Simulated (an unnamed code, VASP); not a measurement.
# TbO2 in two plane-wave programs, part 2 of 2

One calculation is typed for both programs; each brings its own data sets and cutoff. How far apart do they land?

VASP 6.6.1 and the unnamed code.

So far: Starting point; VASP: band structure, B3LYP.

In doubt: where a d or f shell is part filled, a hybrid can land on a higher state, so the values of those runs are not to be relied on; a part-filled 4f shell, where there is one, can sit in one of many states, so energies may not be the lowest and differences between runs may mislead; derivatives with an open 4f shell can jump between states, which bears on forces and vibrations.

**3. The unnamed code: band structure, B3LYP**

Level of this step: the unnamed code beside VASP: Kohn-Sham DFT, plane waves, B3LYP (unnamed code).

The unnamed code runs on its default PAW (the set named soft_2) files.

The same cell, functional (in two slightly different forms), mesh and smearing now go to the unnamed code, which takes its cutoff from its data sets.

The input, input.yaml:

```yaml
crystal:
  lattice:
    - [0.0, 2.61, 2.61]
    - [2.61, 0.0, 2.61]
    - [2.61, 2.61, 0.0]
  atoms:
    - { symbol: Tb, position: [0.0, 0.0, 0.0], spin: 6.0 }
    - { symbol: O, position: [0.25, 0.25, 0.25] }
    - { symbol: O, position: [0.75, 0.75, 0.75] }
hamiltonian:
  xc: b3lyp
  pseudopotentials: { kind: paw }
magnetization:
  spin_polarized: true
kpoints:
  mp_grid: { grid: [5, 5, 5] }
  band_path:
    path:
      - [0.0, 0.0, 0.0]
      - [0.5, 0.0, 0.5]
      - [0.5, 0.2, 0.7]
      - [0.4, 0.35, 0.75]
      - [0.15, 0.15, 0.3]
      - [0.2, 0.2, 0.2]
      - [0.55, 0.4, 0.55]
      - [0.6, 0.25, 0.65]
      - [0.5, 0.25, 0.75]
      - [0.5, 0.5, 0.5]
      - [0.375, 0.375, 0.75]
      - [0.5, 0.0, 0.5]
    npoints: 1
scf:
  occupations: { method: gaussian, width: 0.02 }
  n_extra_bands: 12
output:
  forces: true
  stress: true
  eigenvalues: true
  write_density: true
  write_potential: true
  elf: true
  volumetric_format: npy
```

Run with:

```sh
$ dft run input.yaml --threads 4 --pin off --max-ram 9216MiB --backend cpu --events-out ev --progress --plain --runs-dir out
```

Numbers of over 12 decimals in the logs are rounded to 6 here.

Log:

```text
Warning: output.stress: scf.convergence.dr2_threshold = 1e-7 eV (the SCF's general default) is looser than the 3e-10 eV advised for a printed stress (1e-10 eV for each atom of the cell: 3). What an SCF threshold leaves in a stress goes as its square root, and in the free energy as the threshold itself, and one threshold admits the most on a small cell: [figures from the program's tests cut] Set scf.convergence.dr2_threshold to 3e-10 eV or tighter. The threshold is an SCF's pass mark: one that does not reach it within its budget of iterations ends unconverged, or closes short of it on a stop that the run arms, and scf.convergence.dr2_threshold's page says what that costs each kind of run
Warning: output.stress: scf.exx.energy_threshold = 1e-6 eV is looser than the 3e-8 eV advised for a stress under a hybrid functional (1e-8 eV for each atom of the cell: 3). Every SCF of the exchange loop can meet its threshold on dr2 while the loop round them stops early: no threshold on dr2 bounds what that leaves in the stress. Set scf.exx.energy_threshold to 3e-8 eV or tighter. The threshold is the loop's pass mark: a loop that does not reach it within its budget of cycles ends unconverged, and scf.exx.energy_threshold's page has the law
scf.n_extra_bands = 12 over 16 filled bands (N_el = 31.0): the run solves 28 bands
Engine: dft, aarch64-unknown-linux-gnu
Pseudopotentials: kind: paw
Pseudopotential: Tb, paw, valence charge 19, recommended cutoff 420 eV (normal), Tb.paw
Pseudopotential: O, paw, valence charge 6, recommended cutoff 420 eV (normal), O.paw
Functional definition: B3LYP
  parameter a0 = 0.2
  parameter ax = 0.72
  parameter ac = 0.81
  exchange = (1 - a0 - ax)*slater_x + ax*b88_x + a0*exact_x
  correlation = (1 - ac)*vwn_rpa_c + ac*lyp_c
Crystal: 3 atoms, lattice volume = 35.559 Å³
Basis set: ecut = 420 eV, 725 PW (Γ), exchange–correlation on 50×50×50 points (8 copies of the dense FFT grid, shifted against one another)
Bands: 28, of which v1, the nominal top of the filled ones, is band 16 counted from 1 (15 counted from 0)
Symmetry: 48 space group operations
Space group: Fm-3m (ITA 225), of the structure as read, at distance tolerance 3.3e-5 Å
Magnetic group: BNS 225.116 (UNI 1618), of the structure as read, at distance tolerance 3.3e-5 Å
k-points: 10 of 125
Non-local potential: Tb, projectors of the file, l = 0: 3, l = 1: 2, l = 2: 2, l = 3: 3
Non-local potential: O, projectors of the file, l = 0: 2, l = 1: 2, l = 2: 1
PAW form: soft (Blöchl's): semilocal exchange-correlation on the pseudo side does not see the compensation charge
PAW frozen core: Tb, regenerated for the run's functional, and the local potential with it (the file was generated under x = pbe(κ = 0.804, μ = 0.219515), c = pbe(β = 0.066725))
PAW frozen core: O, regenerated for the run's functional, and the local potential with it (the file was generated under x = pbe(κ = 0.804, μ = 0.219515), c = pbe(β = 0.066725))
PAW one-centre angular grid: Tb, 590 points (default); XC on 64 Gauss nodes
PAW one-centre angular grid: O, 110 points (default); XC on 64 Gauss nodes
Initial density: superposition of atomic densities (chi_scale 0.1, normalization cell)
Starting moments: Σ|m| = 6 μB on 1 of 3 sites
Initial wavefunctions: pseudopotential atomic-orbital guess
Functional: x = 0.1 slater + 0.9 b88, c = 0.19 vwn_rpa + 0.81 lyp, warm-up for x = 0.08 slater + 0.72 b88 + 0.2 exact, c = 0.19 vwn_rpa + 0.81 lyp
SCF iter   1: F=—  HF=-11107.055394 eV  |F-HF|=—  |Δ(HF+E_count)|=         —  Δρ=4.44e-1 (↑2.23e-1 ↓4.44e-1)  dr2=3.93e1  dr2_m=3.09e1  M=7.000 μB ∫|m|=7.054 μB  β_m=1.00  ethr=1.00e-1  ⟨swp⟩=5.6  Hψ=1454  notcnv=0
preconditioner: auto → none  [insulator: Δε(μ)=2.165 eV  Ē_g=17.912 eV  σ=0.020 eV  W_gap=1.00  n_scr=14 (ndim 8)  ℏωp=33.5 eV  f_vac=0.000  D(μ)=0.00/eV (n_scr^D=0)]
SCF iter   2: F=—  HF=-11107.113629 eV  |F-HF|=—  |Δ(HF+E_count)|=   5.82e-2  Δρ=1.07e0 (↑2.27e-1 ↓1.07e0)  dr2=4.09e2  dr2_m=9.24e1  M=0.314 μB ∫|m|=0.617 μB  β_m=0.30  ethr=1.00e-1  ⟨swp⟩=3.2  Hψ=1539  notcnv=0  defer=2
preconditioner: auto → Kerker (q_TF=auto, 2.667 Å⁻¹)  [metal: Δε(μ)=0.004 eV  Ē_g=18.042 eV  σ=0.020 eV  W_gap=0.11  n_scr=14 (ndim 8)  ℏωp=33.5 eV  f_vac=0.000  D(μ)=8.85/eV (n_scr^D=168)]
spin=Collinear: Kerker preconditioning applied to the charge; magnetization (m = ρ↑ − ρ↓) channel mixes plain (no charge-response kernel on spin).
SCF iter   3: F=—  HF=-11101.625831 eV  |F-HF|=—  |Δ(HF+E_count)|=    5.49e0  Δρ=3.39e-1 (↑1.28e-1 ↓3.39e-1)  dr2=2.41e1  dr2_m=1.56e1  M=7.000 μB ∫|m|=7.000 μB  β_m=1.00  ethr=1.00e-1  ⟨swp⟩=3.0  Hψ=1363  notcnv=0
SCF iter   4: F=—  HF=-11090.732929 eV  |F-HF|=—  |Δ(HF+E_count)|=    1.09e1  Δρ=1.10e-1 (↑9.45e-2 ↓1.10e-1)  dr2=1.27e1  dr2_m=3.25e-2  M=7.000 μB ∫|m|=7.000 μB  β_m=1.00  ethr=7.77e-2  ⟨swp⟩=2.6  Hψ=1135  notcnv=0
SCF iter   5: F=—  HF=-11096.130542 eV  |F-HF|=—  |Δ(HF+E_count)|=    5.40e0  Δρ=4.05e-1 (↑9.07e-2 ↓4.05e-1)  dr2=4.73e1  dr2_m=1.62e1  M=4.216 μB ∫|m|=4.264 μB  β_m=0.30  ethr=4.09e-2  ⟨swp⟩=3.0  Hψ=1301  notcnv=0
[...]
greatest PAW one-centre occupation: 0.997 electrons in one spin orbital (limit 2), on the Tb atom at site 0 (counted from 0), in its partial waves of l = 0
hybrid outer 1: dexx = +1.423e-1 eV, tail = 1.11e-3 eV
Frozen-core exchange: fock
[...]
preconditioner: auto → none  [insulator: Δε(μ)=2.440 eV  Ē_g=20.701 eV  σ=0.020 eV  W_gap=1.00  n_scr=14 (ndim 8)  ℏωp=33.5 eV  f_vac=0.064  D(μ)=0.00/eV (n_scr^D=0)]
[...]
SCF iter   4: F=—  HF=-11100.202167 eV  |F-HF|=—  |Δ(HF+E_count)|=   1.12e-5  Δρ=7.09e-5 (↑2.09e-5 ↓7.09e-5)  dr2=2.11e-6  dr2_m=3.82e-7  M=7.000 μB ∫|m|=7.005 μB  β_m=0.58  ethr=5.95e-8  ⟨swp⟩=2.5  Hψ=950  notcnv=0
SCF iter   5: F=—  HF=-11100.202167 eV  |F-HF|=—  |Δ(HF+E_count)|=   3.14e-7  Δρ=2.25e-5 (↑2.25e-5 ↓1.45e-5)  dr2=1.94e-7  dr2_m=4.40e-8  M=7.000 μB ∫|m|=7.005 μB  β_m=0.56  ethr=6.34e-9  ⟨swp⟩=3.2  Hψ=1087  notcnv=0
SCF iter   6: F=—  HF=-11100.202167 eV  |F-HF|=—  |Δ(HF+E_count)|=   4.55e-8  Δρ=9.02e-6 (↑9.02e-6 ↓5.87e-6)  dr2=2.23e-8  dr2_m=9.63e-9  M=7.000 μB ∫|m|=7.005 μB  β_m=0.78  ethr=5.54e-10  ⟨swp⟩=3.3  Hψ=1295  notcnv=0  defer=1
SCF iter   7: F=—  HF=-11100.202167 eV  |F-HF|=—  |Δ(HF+E_count)|=   1.29e-8  Δρ=5.07e-6 (↑4.09e-6 ↓5.07e-6)  dr2=2.01e-8  dr2_m=2.26e-10  M=7.000 μB ∫|m|=7.005 μB  β_m=0.79  ethr=6.28e-11  ⟨swp⟩=3.8  Hψ=1300  notcnv=0
SCF iter   8: F=-11100.202167 eV  HF=-11100.202167 eV  |F-HF|=1.67e-10  |Δ(HF+E_count)|=   8.71e-9  Δρ=6.78e-7 (↑2.93e-7 ↓6.78e-7)  dr2=2.45e-10  dr2_m=3.26e-11  M=7.000 μB ∫|m|=7.005 μB  ethr=6.28e-11  ⟨swp⟩=3.0  Hψ=1015  notcnv=0
SCF 3 converged in 8 iterations: F = -11100.202167 eV  dr2 = 2.45e-10
  Residual-converged pass: ⟨swp⟩=2.8  Hψ=949  notcnv=0  max |occ|·‖R‖ = 2.4e-6 eV (tolerance 2.4e-6 eV)  dr2=2.30e-10  dr2_m=2.79e-11  dr2_onsite=9.54e-11  max |Δocc| = 0.0e0
hybrid outer 2: dexx = +2.937e-5 eV, tail = 1.45e-6 eV, Δε = 2.30e-2 eV (about 1.31e-3 eV left of the loop's levels)
Frozen-core exchange: fock
SCF iter   1: F=—  HF=-11100.202172 eV  |F-HF|=—  |Δ(HF+E_count)|=         —  Δρ=3.14e-5 (↑4.67e-6 ↓3.14e-5)  dr2=3.13e-7  dr2_m=1.02e-7  M=7.000 μB ∫|m|=7.005 μB  β_m=0.30  ethr=2.33e-8  ⟨swp⟩=2.3  Hψ=1126  notcnv=0
preconditioner: auto → none  [insulator: Δε(μ)=2.438 eV  Ē_g=20.703 eV  σ=0.020 eV  W_gap=1.00  n_scr=14 (ndim 8)  ℏωp=33.5 eV  f_vac=0.064  D(μ)=0.00/eV (n_scr^D=0)]
SCF iter   2: F=—  HF=-11100.202172 eV  |F-HF|=—  |Δ(HF+E_count)|=  1.64e-11  Δρ=1.14e-5 (↑1.14e-5 ↓1.07e-5)  dr2=1.04e-8  dr2_m=3.64e-8  M=7.000 μB ∫|m|=7.005 μB  β_m=0.34  ethr=8.79e-10  ⟨swp⟩=3.9  Hψ=1013  notcnv=0
SCF iter   3: F=—  HF=-11100.202172 eV  |F-HF|=—  |Δ(HF+E_count)|=   1.72e-8  Δρ=7.45e-6 (↑7.45e-6 ↓4.06e-6)  dr2=5.33e-9  dr2_m=9.74e-9  M=7.000 μB ∫|m|=7.005 μB  β_m=0.49  ethr=1.93e-11  ⟨swp⟩=3.6  Hψ=1075  notcnv=0
SCF iter   4: F=—  HF=-11100.202172 eV  |F-HF|=—  |Δ(HF+E_count)|=   2.54e-8  Δρ=1.67e-5 (↑1.36e-6 ↓1.67e-5)  dr2=1.16e-7  dr2_m=2.03e-8  M=7.000 μB ∫|m|=7.005 μB  β_m=0.44  ethr=1.70e-11  ⟨swp⟩=3.9  Hψ=1332  notcnv=0  recentre
SCF iter   5: F=-11100.202172 eV  HF=-11100.202172 eV  |F-HF|=2.62e-10  |Δ(HF+E_count)|=   2.17e-8  Δρ=1.03e-6 (↑3.50e-7 ↓1.03e-6)  dr2=3.39e-10  dr2_m=8.49e-11  M=7.000 μB ∫|m|=7.005 μB  ethr=1.70e-11  ⟨swp⟩=3.5  Hψ=1305  notcnv=0
SCF 4 converged in 5 iterations: F = -11100.202172 eV  dr2 = 3.39e-10
  Residual-converged pass: ⟨swp⟩=2.0  Hψ=760  notcnv=0  max |occ|·‖R‖ = 2.4e-6 eV (tolerance 2.4e-6 eV)  dr2=3.38e-10  dr2_m=8.52e-11  dr2_onsite=6.53e-11  max |Δocc| = 0.0e0
hybrid outer 3: dexx = +6.161e-8 eV, tail = 1.93e-9 eV, Δε = 1.09e-3 eV (about 8.39e-5 eV left of the loop's levels), ΔF = 2.78e-17 eV/Å (tail 1.74e-17)
NSCF: frozen V_eff on 12 k-points
this state was not tested for a lower state beside it, because the functional holds exact exchange (a hybrid, or Hartree-Fock), whose exchange loop this test does not read (fock_operator); the stability check (scf.self_checks: high) cannot read this state: a pseudopotential is PAW: the check reads norm-conserving sets alone
hybrid SCF converged: 3 outer / 20 inner (+20 warm-up), last move |dexx| = 6.16e-8 eV, tail = 1.93e-9 eV
Magnetization: 7.0000 μB (19.0000 up, 12.0000 down)
Absolute magnetization: 7.0052 μB (∫|ρ↑−ρ↓|, with the PAW one-centre terms)
Spin contamination: 0.0058 ħ² per cell (⟨S²⟩ above its minimum at these occupations)
Per-site moments (μB) at R_I (Å): [(6.530755, 0.932385), (0.206388, 0.932385), (0.206388, 0.932385)]
Free energy (F): -11100.202172 eV
Frozen-core exchange: fock
Harris-Foulkes:  -11100.202172 eV  (|F-HF|=2.62e-10)
Internal energy: -11100.202172 eV  (E = F + TS)
E sigma→0 (E₀):  -11100.202172 eV
Fermi energy:    12.997431 eV
--- Per-component energies (eV) ---
  E_band       = -18.387939
  E_kinetic    = 729.051313
  E_local      = -2957.712826  (includes V_loc(G=0)·N_el)
  E_nonlocal   = 705.527735
  E_hartree    = 1145.179030
  E_xc         = -285.236954
  E_vxc        = -332.383547  (∫ρ·V_xc dr)
  E_exx        = -92.559808  (= α·E_x^exact, valence–valence)
  E_paw        = -6994.311232  (= ΣΔE_a)
  E_vpaw       = -268.114285  (= ΣTr[D̂ρ^β])
  E_aug_tail   = 0.004988  (compensation charges beyond the density's cutoff)
  E_ewald      = -3350.798673
  E_core_change = 0.654256  (= ΣΔE_core)
  E_smearing   = -0.000000  (= −TS)
  E_closure    = 0.000000  (closes the sum)
  Σ components = -11100.202172   (vs F -11100.202172, Δ=0.00e0)
--- Forces (eV/Å), atoms counted from 1 ---
  atom   1  Tb     0.00000000     0.00000000    -0.00000000
  atom   2  O     -0.00000000     0.00000000    -0.00000000
  atom   3  O     -0.00000000    -0.00000000    -0.00000000
  max |Σ_I F_I| component: 4.63e-17 eV/Å
--- Stress (GPa, compression-positive) ---
        7.890465       0.000000       0.000000
       -0.000000       7.890465      -0.000000
        0.000000       0.000000       7.890465
  P = ⅓ Tr σ = 7.8905 GPa (78.905 kbar)
--- Band table (eV; the first three rows and the last of 20) ---
  k-point 0 ↑: bands = [... 12 lower, 3.4898, 6.9192, 6.9192, 6.9192, 11.5042, 11.5042, 11.5042, 18.7244, ... 8 higher]
  k-point 1 ↑: bands = [... 12 lower, 3.3627, 7.3089, 7.3089, 7.9976, 10.7183, 11.0520, 11.0520, 19.2155, ... 8 higher]
  k-point 2 ↑: bands = [... 12 lower, 3.2544, 7.8724, 7.8724, 9.5963, 9.6689, 10.6386, 10.6386, 19.4925, ... 8 higher]
  k-point 9 ↓: bands = [... 12 lower, 14.4714, 14.6003, 14.6065, 14.9583, 15.0032, 15.0427, 15.0808, 19.9355, ... 8 higher]
```

It took 52 s on 4 threads of Arm Neoverse V1, shared host; peak memory 0.84 GiB.

In the SCF lines HF is the Harris–Foulkes energy and dr2 the Hartree energy of the density residual, in eV; the loop may stop once dr2 is under the threshold and the program's other checks hold. Hψ counts applications of the Hamiltonian.

**4. Comparison**

Known differences besides the PAW data sets themselves: exact exchange at q = 0 is treated differently, which shows on coarse meshes; VASP keeps PBE cores, the unnamed code makes them for the functional; the cutoff is 420 eV in the unnamed code and 520 eV in VASP; VASP's log shows a relativistic correction to its local exchange, the unnamed code's none; VASP takes a coarser grid for exact exchange (PRECFOCK = Fast); site moments are counted in spheres of each program's own size. Total energies have different zeros and are not compared.

The two programs side by side:

| quantity | unnamed code | VASP | difference |
| --- | --- | --- | --- |
| total moment (μB) | 7.00 | 7.00 | 0.00 |
| moment on Tb1 (μB) | 6.53 | 6.42 | +0.11 |
| moment on O2 (μB) | 0.21 | 0.21 | -0.01 |
| moment on O3 (μB) | 0.21 | 0.21 | -0.01 |

**5. Results**

| Property | Result |
| --- | --- |
| difference in moment on Tb1 (band structure, B3LYP) | 0.11 μB |

The difference in moment on Tb1 is 0.11 μB (band structure, B3LYP). Differences of this kind measure data sets and numerical settings, not the functional's error against experiment.

[Lines on the potential files, build, host, timing and source positions are cut from VASP's logs without a mark.]

[Logs are printed without paths, hosts, clocks, repeated set-up lines and the standing remarks that a program may print on its own settings, such as how far it seeks lower states.]

[Hosts, paths, dates, database ids (printed as entryN), source tags and the programs' standing remarks are cut or masked in the printed files.]
